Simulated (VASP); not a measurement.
# NaPt (P-6m2) in VASP: a series of runs, part 2 of 2

VASP 6.6.1.

### 3 Single point, PBEsol

The input, INCAR:

```
SYSTEM = NaPt
PREC     = Accurate       ! precision mode
ENCUT    = 520            ! plane-wave cutoff, eV
EDIFF    = 1E-6           ! SCF threshold, eV
ISMEAR   = 0              ! smearing method
SIGMA    = 0.15           ! smearing width, eV
LREAL    = .FALSE.        ! projectors in reciprocal space
LASPH    = .TRUE.         ! aspherical terms in the spheres
NELM     = 100            ! most SCF steps
ALGO     = Fast           ! electronic algorithm
ISIF     = 2              ! what is computed and relaxed
LWAVE    = .FALSE.        ! write WAVECAR
LCHARG   = .FALSE.        ! write CHGCAR
GGA      = PS             ! functional
NBANDS   = 16             ! bands
```

The input, KPOINTS:

```
regular mesh
0
G
  21 21 12
  0 0 0
```

The input, POSCAR:

```
NaPt
1.0
    2.6828646591      0.0000000000      0.0000000000
   -1.3414323296      2.3234289497      0.0000000000
    0.0000000000      0.0000000000      5.5218097055
Na Pt
1 1
Direct
    0.6666666667      0.3333333333      0.5000000000
    0.3333333333      0.6666666667      0.0000000000
```

Potentials or basis: VASP PAW PBE potentials, release 64 (Na_pv, Pt).

The run is started by

```sh
> cat potpaw_PBE.64/Na_pv/POTCAR potpaw_PBE.64/Pt/POTCAR > POTCAR
> mpirun -np 1 vasp_std > vasp.out
```

OUTCAR:

```text
SYSTEM = NaPt
   PREC = Accurate
   ENCUT = 520
   EDIFF = 1E-6
   ISMEAR = 0
   LREAL = .FALSE.
   LASPH = .TRUE.
   NELM = 100
   ISIF = 2
   GGA = PS

 ion  position               nearest neighbor table
   1  0.667  0.333  0.500-
   2  0.333  0.667  0.000-

  LATTYP: Found a hexagonal cell.
 ALAT       =     2.6828646591
 C/A-ratio  =     2.0581767652

  Lattice vectors:

 A1 = (   2.6828646591,   0.0000000000,   0.0000000000)
 A2 = (  -1.3414323296,   2.3234289497,   0.0000000000)
 A3 = (   0.0000000000,   0.0000000000,   5.5218097055)

Analysis of symmetry for initial positions (statically):
=====================================================================
 Subroutine PRICEL returns:
 Original cell was already a primitive cell.

 Routine SETGRP: Setting up the symmetry group for a
 hexagonal supercell.

 Subroutine GETGRP returns: Found 12 space group operations
 (whereof 12 operations were pure point group operations)
 out of a pool of 24 trial point group operations.

The static configuration has the point symmetry D_3h.

Analysis of symmetry for dynamics (positions and initial velocities):
=====================================================================
 Subroutine PRICEL returns:
 Original cell was already a primitive cell.

 Routine SETGRP: Setting up the symmetry group for a
 hexagonal supercell.

 Subroutine GETGRP returns: Found 12 space group operations
 (whereof 12 operations were pure point group operations)
 out of a pool of 24 trial point group operations.

The dynamic configuration has the point symmetry D_3h.

 Subroutine INISYM returns: Found 12 space group operations
 (whereof 12 operations are pure point group operations),
 and found     1 'primitive' translations

----------------------------------------------------------------------------------------

                                     Primitive cell

  volume of cell :      34.4199

[... 110 lines left out ...]
  Fermi-wavevector in a.u.,A,eV,Ry     =   1.294061  2.445420 22.784218  1.674593
  Thomas-Fermi vector in A             =   2.425667
   LORBIT       =      0    0 simple, 1 ext, 2 COOP (PROOUT), +10 PAW based schemes
   GGA     = PS    functional components
   LHFCALC =     F    Hartree Fock is set to
   AEXX    =    0.0000 exact exchange contribution
   IVDW    =     0    specifies the selected vdW correction
   LEPSILON=     F    determine dielectric tensor
   LRPA    =     F    only Hartree local field effects (RPA)
 non-spin polarized calculation
 RMM-DIIS sequential band-by-band and
 Gauss-broadening in eV      SIGMA  =   0.15
  energy-cutoff  :      520.00
  volume of cell :       34.42
 maximum number of plane-waves:       954
 NGX is ok and might be reduce to    20
   NGX =  9   NGY =  9   NGZ = 21

 number of electron      17.0000005 magnetization

 Free energy of the ion-electron system (eV)
  ---------------------------------------------------
  ext. energy  EPLUGINS =         0.00000000
  ---------------------------------------------------
  free energy    TOTEN  =        -8.31684520 eV

  energy without entropy =       -8.30910586  energy(sigma->0) =       -8.31297553

 E-fermi :   6.2077     XC(G=0): -10.8092

 val. band max:        6.1961033957   @ k =   0.2857   0.0000   0.4167
 cond. band min:       6.2093354620   @ k =   0.1905   0.0952   0.3333
 fundamental gap:      0.0132320663
 Fermi energy:         6.2076543917

 k-point     1 :       0.0000    0.0000    0.0000
  band No.  band energies     occupation
      1     -18.9772      2.00000
      2     -18.9280      2.00000
      3     -18.9280      2.00000
      4      -2.0411      2.00000
      5       1.3705      2.00000
      6       2.9798      2.00000
[... 433 lines left out ...]
      3     -18.9256      2.00000
      4       0.1613      2.00000
      5       2.0747      2.00000
      6       2.6337      2.00000
[... 8 lines left out ...]
     15      22.5244      0.00000
     16      23.5217      0.00000

 [... further k-points ...]

------------------------ aborting loop because EDIFF is reached ----------------------------------------

  FORCE on cell =-STRESS in cart. coord.  units (eV):
  Direction    XX          YY          ZZ          XY          YZ          ZX
  --------------------------------------------------------------------------------------
  -------------------------------------------------------------------------------------
  Total        2.0537941      2.0537941     -3.3072203     -0.0000000      0.0000000     -0.0000000
  in kB       95.5999995     95.5999995   -153.9444763     -0.0000000      0.0000000     -0.0000000
  external PRESSURE =      12.4185076 kB  Pullay stress =       0.0000000 kB

 VOLUME and BASIS-vectors are now :
 -----------------------------------------------------------------------------
  energy-cutoff  :      520.00
  volume of cell :       34.42
      direct lattice vectors                 reciprocal lattice vectors
     2.682864659  0.000000000  0.000000000     0.372735910  0.215199178  0.000000000
    -1.341432330  2.323428950  0.000000000     0.000000000  0.430398356  0.000000000
     0.000000000  0.000000000  5.521809705     0.000000000  0.000000000  0.181100048

 POSITION                                       TOTAL-FORCE (eV/Angst)
 -----------------------------------------------------------------------------------
      1.34143      0.77448      2.76090         0.000000      0.000000      0.000000
     -0.00000      1.54895      0.00000        -0.000000     -0.000000      0.000000
 -----------------------------------------------------------------------------------
    total drift:                                0.000001     -0.000001      0.000000

  FREE ENERGIE OF THE ION-ELECTRON SYSTEM (eV)
  ---------------------------------------------------
  free  energy   TOTEN  =        -8.3168451980 eV

  energy  without entropy=       -8.3091058615  energy(sigma->0) =       -8.31297553
```

stdout:

```text
POSCAR found type information on POSCAR NaPt
 POSCAR found :  2 types and       2 ions
 scaLAPACK will be used
 -----------------------------------------------------------------------------
|                                                                             |
|                                                                             |
|     You enforced a specific xc type in the INCAR file but a different       |
|     I HOPE YOU KNOW WHAT YOU ARE DOING!                                     |
|                                                                             |
 -----------------------------------------------------------------------------

 LDA part: xc-table for (Slater+PW92), standard interpolation
 POSCAR, INCAR and KPOINTS ok, starting setup
 FFT: planning ... GRIDC
 FFT: planning ... GRID_SOFT
 FFT: planning ... GRID
 WAVECAR not read
 entering main loop
WARNING in EDDRMM: call to ZHEGV failed, returncode =   8  4     16
WARNING in EDDRMM: call to ZHEGV failed, returncode =   8  4     13
```

Wall time 2 min (1 thread of Intel Xeon Platinum 8375C at 2.90GHz (Ice Lake), shared host); peak memory 0.29 GiB.

What came out:

```yaml
Free_energy: -8.3168 eV
Pressure: 1.2 GPa
Band_gap_on_the_k_mesh: none (metal or under the smearing width)
```

Stress tensor (GPa, compression positive):
```
  9.56   0.00   0.00
  0.00   9.56   0.00
  0.00   0.00 -15.39
```

Levels at points of the mesh, in eV from the Fermi level:
| k point | band 5 | band 6 | band 7 | band 8 | band 9 | band 10 | band 11 | band 12 |
| --- | --- | --- | --- | --- | --- | --- | --- | --- |
| (0.00, 0.00, 0.00) | -4.84 | -3.23 | -3.23 | -0.97 | -0.45 | -0.45 | 1.33 | 13.04 |
| (0.00, 0.00, 0.50) | -3.85 | -3.80 | -3.23 | -3.23 | -0.45 | -0.45 | 4.99 | 8.57 |

Caveat: the PAW data sets were made with another functional, which shifts forces and pressure a little. The run has no spin-orbit coupling, so splittings on Pt are missing.

### 4 Single point, PBEsol

The input, INCAR:

```
ALGO     = Fast           # electronic algorithm
EDIFF    = 1E-6           # SCF threshold, eV
ENCUT    = 520            # plane-wave cutoff, eV
GGA      = PS             # functional
ISIF     = 2              # what is computed and relaxed
ISMEAR   = 0              # smearing method
LASPH    = True           # aspherical terms in the spheres
LCHARG   = True           # write CHGCAR
LELF     = True           # ELF
LREAL    = False          # projectors in reciprocal space
LVHAR    = True         
LWAVE    = False          # write WAVECAR
NBANDS   = 16             # bands
NELM     = 100            # most SCF steps
PREC     = Accurate       # precision mode
SIGMA    = 0.15           # smearing width, eV
```

The input, KPOINTS:

```
k-points
0
Gamma
  21 21 12
```

The input, POSCAR:

```
NaPt
1.0
    2.9313200430      0.0000000000      0.0000000000
   -1.4656600215      2.5385976239      0.0000000000
    0.0000000000      0.0000000000      4.6254340164
Na Pt
1 1
Direct
    0.6666666667      0.3333333333      0.5000000000
    0.3333333333      0.6666666667      0.0000000000
```

The run is started by

```sh
> cat potpaw_PBE.64/Na_pv/POTCAR potpaw_PBE.64/Pt/POTCAR > POTCAR
> mpirun -np 1 vasp_std > vasp.out
```

Wall time 2.2 min (1 thread of Intel Xeon Platinum 8375C at 2.90GHz (Ice Lake), shared host); peak memory 0.3 GiB.

The run converged. Its results:

```yaml
Free_energy: -8.4550 eV
Pressure: -4.8 GPa
Band_gap_on_the_k_mesh: none (metal or under the smearing width)
```

Stress tensor (GPa, compression positive):
```
-9.75  0.00  0.00
 0.00 -9.75  0.00
 0.00  0.00  5.03
```

Levels at points of the mesh, in eV from the Fermi level:
```tsv
k point	band 5	band 6	band 7	band 8	band 9	band 10	band 11	band 12	band 13	band 14
(0.00, 0.00, 0.00)	-3.80	-2.46	-2.46	-0.81	-0.81	1.46	5.05	15.20	16.08	16.08
(0.00, 0.00, 0.50)	-2.58	-2.55	-2.46	-2.46	-0.84	-0.84	9.51	14.66	15.64	17.49
```

Caveat: the PAW data sets were made with another functional, which shifts forces and pressure a little.
